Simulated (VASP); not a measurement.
# Si (Fd-3m) in VASP: a series of runs

Aim: see how the results for Si move with the level of theory and the settings. Levels: BLYP+D4, r2SCAN+rVV10. Tasks: single point.

Everything below comes from runs of VASP 6.6.1. Logs are shortened: lines on timing, memory, paths and dates and some standing lists are left out, and cuts for length are marked.

### Step 1. The cell of the first run

The structure is cubic, space group Fd-3m (No. 227). The conventional cell has a = 5.550 Å, b = 5.550 Å, c = 5.550 Å, α = 90.00°, β = 90.00°, γ = 90.00°. Within 3.2 Å of Si (site symmetry -43m) lie 4 Si at 2.40 Å.

### Step 2. Single point, BLYP+D4

File INCAR:

```
AGGAC = 1.0
AGGAX = 1.0
ALDAC = 0.0
ALDAX = 1.0
ALGO = Normal
EDIFF = 1E-6
ENCUT = 520
GGA = B5
ISIF = 2
ISMEAR = -1
IVDW = 13
LASPH = True
LCHARG = True
LELF = True
LREAL = False
LVHAR = True
LWAVE = False
NBANDS = 11
NELM = 80
PREC = Accurate
SIGMA = 0.05
VDW_A1 = 0.44488865
VDW_A2 = 4.0933009
VDW_S6 = 1.0
VDW_S8 = 2.34076671
```

File KPOINTS:

```
k-points
0
Gamma
  8 8 8
```

File POSCAR:

```
Si
1.0
    0.0000000000      2.7752343705      2.7752343705
    2.7752343705      0.0000000000      2.7752343705
    2.7752343705      2.7752343705      0.0000000000
Si
2
Direct
    0.5000000000      0.5000000000      0.5000000000
    0.7500000000      0.7500000000      0.7500000000
```

Potentials or basis: VASP PAW PBE potentials, release 64 (Si).

Launch:

```bash
cat potpaw_PBE.64/Si/POTCAR > POTCAR
mpirun -np 1 vasp_std > vasp.out
```

OUTCAR:

```text
EDIFF = 1E-6
   ENCUT = 520
   GGA = B5
   ISIF = 2
   ISMEAR = -1
   IVDW = 13
   LASPH = True
   LREAL = False
   NELM = 80
   PREC = Accurate

 ion  position               nearest neighbor table
   1  0.500  0.500  0.500-   2 2.40   2 2.40   2 2.40   2 2.40
   2  0.750  0.750  0.750-   1 2.40   1 2.40   1 2.40   1 2.40

  LATTYP: Found a face centered cubic cell.
 ALAT       =     5.5504687410

  Lattice vectors:

 A1 = (   0.0000000000,   2.7752343705,   2.7752343705)
 A2 = (   2.7752343705,   0.0000000000,   2.7752343705)
 A3 = (   2.7752343705,   2.7752343705,   0.0000000000)

Analysis of symmetry for initial positions (statically):
=====================================================================
 Subroutine PRICEL returns:
 Original cell was already a primitive cell.

 Routine SETGRP: Setting up the symmetry group for a
 face centered cubic supercell.

 Subroutine GETGRP returns: Found 48 space group operations
 (whereof 24 operations were pure point group operations)
 out of a pool of 48 trial point group operations.

The static configuration has the point symmetry T_d .
 The point group associated with its full space group is O_h .

Analysis of symmetry for dynamics (positions and initial velocities):
=====================================================================
 Subroutine PRICEL returns:
 Original cell was already a primitive cell.

 Routine SETGRP: Setting up the symmetry group for a
 face centered cubic supercell.

 Subroutine GETGRP returns: Found 48 space group operations
 (whereof 24 operations were pure point group operations)
 out of a pool of 48 trial point group operations.

The dynamic configuration has the point symmetry T_d .
 The point group associated with its full space group is O_h .

 Subroutine INISYM returns: Found 48 space group operations
 (whereof 24 operations are pure point group operations),
 and found     1 'primitive' translations

----------------------------------------------------------------------------------------

                                     Primitive cell

  volume of cell :      42.7493

  direct lattice vectors                    reciprocal lattice vectors
     0.000000000  2.775234371  2.775234371    -0.180164964  0.180164964  0.180164964
     2.775234371  0.000000000  2.775234371     0.180164964 -0.180164964  0.180164964
     2.775234371  2.775234371  0.000000000     0.180164964  0.180164964 -0.180164964

  length of vectors
     3.924774086  3.924774086  3.924774086     0.312054871  0.312054871  0.312054871

  position of ions in fractional coordinates (direct lattice)
     0.500000000  0.500000000  0.500000000
     0.750000000  0.750000000  0.750000000

  ion indices of the primitive-cell ions
   primitive index   ion index
                 1           1
                 2           2

----------------------------------------------------------------------------------------

 KPOINTS: k-points

Automatic generation of k-mesh.
 Grid dimensions read from file:
 generate k-points for:    8    8    8

 Generating k-lattice:

  Cartesian coordinates                     Fractional coordinates (reciprocal lattice)
    -0.022520620  0.022520620  0.022520620     0.125000000  0.000000000  0.000000000
     0.022520620 -0.022520620  0.022520620     0.000000000  0.125000000  0.000000000
     0.022520620  0.022520620 -0.022520620     0.000000000  0.000000000  0.125000000

  Length of vectors
     0.039006859  0.039006859  0.039006859

  Shift w.r.t. Gamma in fractional coordinates (k-lattice)
     0.000000000  0.000000000  0.000000000

 Subroutine IBZKPT returns following result:
 ===========================================

 Found     29 irreducible k-points:

 Following reciprocal coordinates:
            Coordinates               Weight
  0.000000  0.000000  0.000000      1.000000
  0.125000  0.000000  0.000000      8.000000
  0.250000  0.000000  0.000000      8.000000
  0.375000  0.000000  0.000000      8.000000
  0.500000  0.000000  0.000000      4.000000
  0.125000  0.125000  0.000000      6.000000
[... 16 lines left out ...]
  0.500000  0.250000  0.125000     48.000000
 -0.375000  0.250000  0.125000     24.000000
 [... further k-points ...]
   k-points           NKPTS =     29   k-points in BZ     NKDIM =     29   number of bands    NBANDS=     11
   number of dos      NEDOS =    301   number of ions     NIONS =      2
   total plane-waves  NPLWV =  27000
   dimension x,y,z NGX =    30 NGY =   30 NGZ =   30
   dimension x,y,z NGXF=    60 NGYF=   60 NGZF=   60
   ions per type =               2
   NGX,Y,Z   is equivalent  to a cutoff of  12.71, 12.71, 12.71 a.u.
   NGXF,Y,Z  is equivalent  to a cutoff of  25.41, 25.41, 25.41 a.u.
 SYSTEM =  unknown system
   PREC   = accura    normal or accurate (medium, high low for compatibility)
   ISTART =      0    job   : 0-new  1-cont  2-samecut
   ICHARG =      2    charge: 1-file 2-atom 10-const
   ISPIN  =      1    spin polarized calculation?
   LNONCOLLINEAR =      F non collinear calculations
   LSORBIT =      F    spin-orbit coupling
   LASPH  =      T    aspherical Exc in radial PAW
   ENCUT  =  520.0 eV  38.22 Ry    6.18 a.u.   7.30  7.30  7.30*2*pi/ulx,y,z
   NELM   =     80;   NELMIN=  2; NELMDL= -5     # of ELM steps
   EDIFF  = 0.1E-05   stopping-criterion for ELM
   LREAL  =      F    real-space projection
   EDIFFG = 0.1E-04   stopping-criterion for IOM
   NSW    =      0    number of steps for IOM
   IBRION =     -1    ionic relax: 0-MD 1-quasi-New 2-CG
   NFREE  =      0    steps in history (QN), initial steepest desc. (CG)
   ISIF   =      2    stress and relaxation
   ISYM   =      2    0-nonsym 1-usesym 2-fastsym
   POTIM  = 0.5000    time-step for ionic-motion
   TEBEG  =    0.0;   TEEND  =   0.0 temperature during run
   PSTRESS=    0.0 pullay stress
   NELECT =       8.0000    total number of electrons
   NUPDOWN=      -1.0000    fix difference up-down
   EMIN   =  10.00;   EMAX   =-10.00  energy-range for DOS
   EFERMI =   0.00;   METHOD = LEGACY
   ISMEAR =    -1;   SIGMA  =   0.05  broadening in eV -4-tet -1-fermi 0-gaus
   EFERMI_NEDOS =   21; number of points for ismear=-14 and -15
   IALGO  =     38    algorithm
   IMIX   =      4    mixing-type and parameters
     AMIX     =   0.40;   BMIX     =  1.00
     AMIX_MAG =   1.60;   BMIX_MAG =  1.00
  volume/ion in A,a.u.               =      21.37       144.24
  Fermi-wavevector in a.u.,A,eV,Ry     =   0.936401  1.769541 11.930223  0.876847
  Thomas-Fermi vector in A             =   2.063407
   LORBIT       =      0    0 simple, 1 ext, 2 COOP (PROOUT), +10 PAW based schemes
   GGA     = B5    functional components
   LHFCALC =     F    Hartree Fock is set to
   AEXX    =    0.0000 exact exchange contribution
   IVDW    =    13    specifies the selected vdW correction
   LEPSILON=     F    determine dielectric tensor
   LRPA    =     F    only Hartree local field effects (RPA)
 non-spin polarized calculation
  energy-cutoff  :      520.00
  volume of cell :       42.75
 maximum number of plane-waves:      1174
 NGX is ok and might be reduce to    30
   NGX = 15   NGY = 15   NGZ = 15

 number of electron       8.0000000 magnetization

 Free energy of the ion-electron system (eV)
  ---------------------------------------------------
  ext. energy  EPLUGINS =         0.00000000
  ---------------------------------------------------
  free energy    TOTEN  =        -9.48773710 eV

  energy without entropy =       -9.48773533  energy(sigma->0) =       -9.48773622

 E-fermi :   6.0244     XC(G=0):  -8.5051

 val. band max:        5.5796501795   @ k =   0.0000   0.0000   0.0000
 cond. band min:       6.5059380123   @ k =   0.3750   0.3750   0.0000
 fundamental gap:      0.9262878328
 Fermi energy:         6.0244474201

 k-point     1 :       0.0000    0.0000    0.0000
  band No.  band energies     occupation
      1      -5.8664      2.00000
      2       5.5797      1.99973
      3       5.5797      1.99973
      4       5.5797      1.99973
      5       8.1482      0.00000
      6       8.2447      0.00000
      7       8.2447      0.00000
      8       8.2447      0.00000
      9      13.4648      0.00000
     10      13.4648      0.00000
     11      13.5943      0.00000

 k-point     2 :       0.1250    0.0000    0.0000
  band No.  band energies     occupation
      1      -5.6755      2.00000
      2       4.0170      2.00000
      3       5.3215      2.00000
      4       5.3215      2.00000
      5       7.9466      0.00000
      6       8.6311      0.00000
      7       8.6311      0.00000
      8       9.7438      0.00000
      9      13.0266      0.00000
     10      13.0266      0.00000
     11      14.3256      0.00000

 k-point     3 :       0.2500    0.0000    0.0000
  band No.  band energies     occupation
      1      -5.1208      2.00000
      2       1.8141      2.00000
      3       4.8848      2.00000
      4       4.8848      2.00000
      5       7.4642      0.00000
      6       9.1569      0.00000
      7       9.1569      0.00000
      8      11.9846      0.00000
      9      12.9598      0.00000
     10      12.9598      0.00000
     11      14.6876      0.00000

 k-point     4 :       0.3750    0.0000    0.0000
  band No.  band energies     occupation
      1      -4.2997      2.00000
      2      -0.0715      2.00000
      3       4.5732      2.00000
      4       4.5732      2.00000
      5       7.1030      0.00000
      6       9.1903      0.00000
      7       9.1903      0.00000
      8      13.5406      0.00000
      9      14.2050      0.00000
     10      14.2050      0.00000
     11      14.8688      0.00000

 k-point     5 :       0.5000    0.0000    0.0000
  band No.  band energies     occupation
      1      -3.7345      2.00000
      2      -0.9997      2.00000
      3       4.4653      2.00000
      4       4.4653      2.00000
      5       6.9754      0.00000
      6       9.1152      0.00000
      7       9.1152      0.00000
      8      13.5371      0.00000
      9      16.1180      0.00000
     10      16.1180      0.00000
     11      16.5132      0.00000
[... 211 lines left out ...]
 k-point    21 :       0.5000    0.5000    0.0000
  band No.  band energies     occupation
      1      -1.9982      2.00000
      2      -1.9982      2.00000
      3       2.9690      2.00000
      4       2.9690      2.00000
      5       6.6349      0.00001
      6       6.6349      0.00001
      7      15.1761      0.00000
      8      15.1761      0.00000
      9      16.4603      0.00000
     10      16.4603      0.00000
     11      17.8760      0.00000

 k-point    22 :       0.3750    0.2500    0.1250
  band No.  band energies     occupation
      1      -4.6266      2.00000
      2       1.3586      2.00000
      3       3.1402      2.00000
      4       4.2754      2.00000
      5       8.1565      0.00000
      6       9.2979      0.00000
      7      10.0073      0.00000
      8      10.9731      0.00000
      9      13.2568      0.00000
     10      15.4837      0.00000
     11      16.4918      0.00000

 k-point    23 :       0.5000    0.2500    0.1250
  band No.  band energies     occupation
      1      -3.8090      2.00000
      2      -0.0717      2.00000
      3       2.5506      2.00000
      4       3.8332      2.00000
      5       8.5402      0.00000
      6       9.1938      0.00000
      7      10.6170      0.00000
      8      11.4470      0.00000
      9      14.4447      0.00000
     10      15.1278      0.00000
     11      17.5264      0.00000

 k-point    24 :      -0.3750    0.2500    0.1250
  band No.  band energies     occupation
      1      -3.2271      2.00000
      2      -0.9172      2.00000
      3       2.4112      2.00000
      4       3.6307      2.00000
      5       8.6086      0.00000
      6       8.9432      0.00000
      7      11.3819      0.00000
      8      12.7098      0.00000
      9      12.8122      0.00000
     10      16.0959      0.00000
     11      16.9532      0.00000

 [... further k-points ...]

------------------------ aborting loop because EDIFF is reached ----------------------------------------

  DFT-D4 for vdW energy calculation

  Edisp (eV):   -1.18514

  FORCE on cell =-STRESS in cart. coord.  units (eV):
  Direction    XX          YY          ZZ          XY          YZ          ZX
  --------------------------------------------------------------------------------------
  -------------------------------------------------------------------------------------
  Total      -1.32866    -1.32866    -1.32866    -0.00000    -0.00000     0.00000
  in kB     -49.79593   -49.79593   -49.79593    -0.00000    -0.00000     0.00000
  external pressure =      -49.80 kB  Pullay stress =        0.00 kB

 VOLUME and BASIS-vectors are now :
 -----------------------------------------------------------------------------
  energy-cutoff  :      520.00
  volume of cell :       42.75
      direct lattice vectors                 reciprocal lattice vectors
     0.000000000  2.775234371  2.775234371    -0.180164964  0.180164964  0.180164964
     2.775234371  0.000000000  2.775234371     0.180164964 -0.180164964  0.180164964
     2.775234371  2.775234371  0.000000000     0.180164964  0.180164964 -0.180164964

 POSITION                                       TOTAL-FORCE (eV/Angst)
 -----------------------------------------------------------------------------------
      2.77523      2.77523      2.77523         0.000000      0.000000      0.000000
      4.16285      4.16285      4.16285        -0.000000     -0.000000     -0.000000
 -----------------------------------------------------------------------------------
    total drift:                                0.000000      0.000000      0.000000

  FREE ENERGIE OF THE ION-ELECTRON SYSTEM (eV)
  ---------------------------------------------------
  free  energy   TOTEN  =       -10.6728801723 eV

  energy  without entropy=      -10.6728784110  energy(sigma->0) =      -10.67287929
```

It took 40 s on 1 thread of AMD EPYC 7R13, shared host; peak memory 0.13 GiB.

What came out:

```
Free energy                : -10.6729 eV
Pressure                   : -5.0 GPa
Band gap on the k mesh     : 0.93 eV, indirect (least direct gap 2.51 eV)
Dispersion energy per atom : -0.593 eV
```

Caveat: the PAW data sets were made with another functional, which shifts forces and pressure a little. A k mesh can miss the band edges.

[end of part 1 of 2]
